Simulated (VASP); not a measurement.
# LuNiC2: pressure against volume, fitted and tested on a withheld row

System: LuNiC2, 1 Lu, 1 Ni and 2 C in the cell, space group Amm2. From the study “LuNiC2 with PBEsol + U: from relaxation to properties”.

Method: PBEsol, DFT+U (Ni d 4 eV), zero-moment start, 4f electrons in the core; plane waves and PAW (Lu_3, Ni, C) (VASP 6.6.1). Settings shared by all rows: PAW datasets (Lu_3, Ni, C), PAW release PBE 64, 6×6×6 k-mesh, ENCUT 520 eV, ISMEAR 0, SIGMA 0.05 eV. At PBEsol + U the magnetic starts gave no state below the non-magnetic one; other levels were not tested for magnetism. Spin-orbit coupling is left out, and with elements this heavy it would split and shift bands near the Fermi level. The k-sampling is coarse for a metal, so the Fermi level, pressures and the shape of the cell carry errors. With an odd electron count and no spin the cell is a metal by construction. No search among competing phases was made, and a listed structure need not be the one stable at ambient conditions. All values are for a static lattice at zero temperature.

Each row is one run; the cell is scaled evenly and the fractional positions agree within 0.0002.

Results; the value marked ? is withheld:

| volume (Å³/atom) | pressure (GPa) |
| --- | --- |
| 10.272 | 15.18 |
| 10.491 | 9.60 |
| 10.709 | 4.57 |
| 10.928 | ? |
| 11.146 | -3.97 |
| 11.365 | -7.79 |
| 11.583 | -10.94 |

**Question.** What pressure should the row at volume = 10.928 Å³/atom hold? Fit a suitable law to the other rows.

**Law.** The bulk modulus is B = −dP/d ln V, and it changes with volume, so the pressure is fitted as a parabola in u = ln(V/10.928). In symbols, P = c0 + c1 u + c2 u², with pressure in GPa.

**Fit.** Least squares on 6 rows gives c0 = 0.034614, c1 = -215.808 and c2 = 462.696.

| volume (Å³/atom) | u | computed | fit | computed − fit |
| --- | --- | --- | --- | --- |
| 10.272 | -0.061907 | 15.18 | 15.168 | 0.012 |
| 10.491 | -0.040811 | 9.60 | 9.612 | -0.012 |
| 10.709 | -0.020244 | 4.57 | 4.593 | -0.023 |
| 11.146 | 0.019752 | -3.97 | -4.048 | 0.078 |
| 11.365 | 0.03921 | -7.79 | -7.716 | -0.074 |
| 11.583 | 0.05821 | -10.94 | -10.960 | 0.020 |

At V = 10.928, where u = 0, the slope gives B = −dP/d ln V = 216 GPa. The fit crosses zero pressure at u = 1.6e-4, V = 10.93 Å³/atom.

Shape and fractional positions are held, so this modulus can lie above that of a cell free to relax.

**Prediction.** At volume = 10.928 Å³/atom, u = 0, so the law predicts 0.035 GPa. The computed value is 0.05 GPa, 0.015 above the prediction. The row lies between fitted rows, so this is an interpolation. The miss is smaller than the rms residual of the fit, 0.046.

Measured cost of this study's runs, whether or not they are used above (VASP, SCF, PBEsol+U, spin-polarised, LuNiC2, 4 atoms, k-mesh 6×6×6, cutoff 520 eV): 6 runs, 14 to 17 s each, on 8 MPI ranks of Intel Xeon 6975P-C (Granite Rapids), shared host.

[Hosts, paths, dates, database ids (printed as entryN), source tags and the programs' standing remarks are cut or masked in the printed files.]

[A measured line is paired with the nearest computed mode of its activity, which favours agreement.]

[In band tables of VASP the shares of atoms and orbitals are scaled to a sum of 1 inside the atoms' spheres.]
